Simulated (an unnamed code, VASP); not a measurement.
## Zr3Cd: VASP beside the unnamed code

The input INCAR:

```
PREC = Accurate ; ENCUT = 500
EDIFF = 1E-6 ; ISMEAR = -1
SIGMA = 0.05 ; LREAL = F
LASPH = T ; NELM = 120
ALGO = Normal ; ISIF = 2
LWAVE = F ; LCHARG = F
GGA = PS ; NBANDS = 32
GGA_COMPAT = F
```

KPOINTS

```
Automatic mesh
0
Gamma
  5 5 5
```

Contents of POSCAR:

```
Zr3Cd
1.0
    4.4551730000      0.0000000000      0.0000000000
    0.0000000000      4.4551730000      0.0000000000
    0.0000000000      0.0000000000      4.4551730000
Zr Cd
3 1
Direct
    0.0000000000      0.5000000000      0.5000000000
    0.5000000000      0.0000000000      0.5000000000
    0.5000000000      0.5000000000      0.0000000000
    0.0000000000      0.0000000000      0.0000000000
```

Input for the unnamed code:

```yaml
crystal:
  lattice:
    - [4.455173, 0.0, 0.0]
    - [0.0, 4.455173, 0.0]
    - [0.0, 0.0, 4.455173]
  atoms:
    - { symbol: Zr, position: [0.0, 0.5, 0.5] }
    - { symbol: Zr, position: [0.5, 0.0, 0.5] }
    - { symbol: Zr, position: [0.5, 0.5, 0.0] }
    - { symbol: Cd, position: [0.0, 0.0, 0.0] }
basis:
  ecutwfc: 500.0
kpoints:
  mp_grid:
    grid: [5, 5, 5]
hamiltonian:
  xc: pbesol
scf:
  occupations:
    method: fermi_dirac
    width: 0.05
output:
  stress: true
```

Alike in both runs: task single point; functional PBEsol; k mesh 5 × 5 × 5; occupations fermi-dirac, width 0.05 eV; no spin polarisation.

|  | VASP | unnamed code |
| --- | --- | --- |
| version | VASP 6.6.1 | unnamed code |
| potentials or method | VASP PAW PBE potentials, release 64 (Zr_sv, Cd), cutoff 500 eV | plane waves, PAW |
| valence electrons in the cell | 48 | 56 |

|  | VASP | unnamed code | unnamed code less VASP |
| --- | --- | --- | --- |
| pressure (GPa) | -4.0 | -4.2 | -0.19 |

VASP's potentials were made for PBE, not for PBEsol. With one functional, cell and mesh, what is left measures potentials, basis and numerics. VASP's potentials hold 48 valence electrons a cell and the unnamed code's 56, so a difference there can come from the potentials and not from the codes.
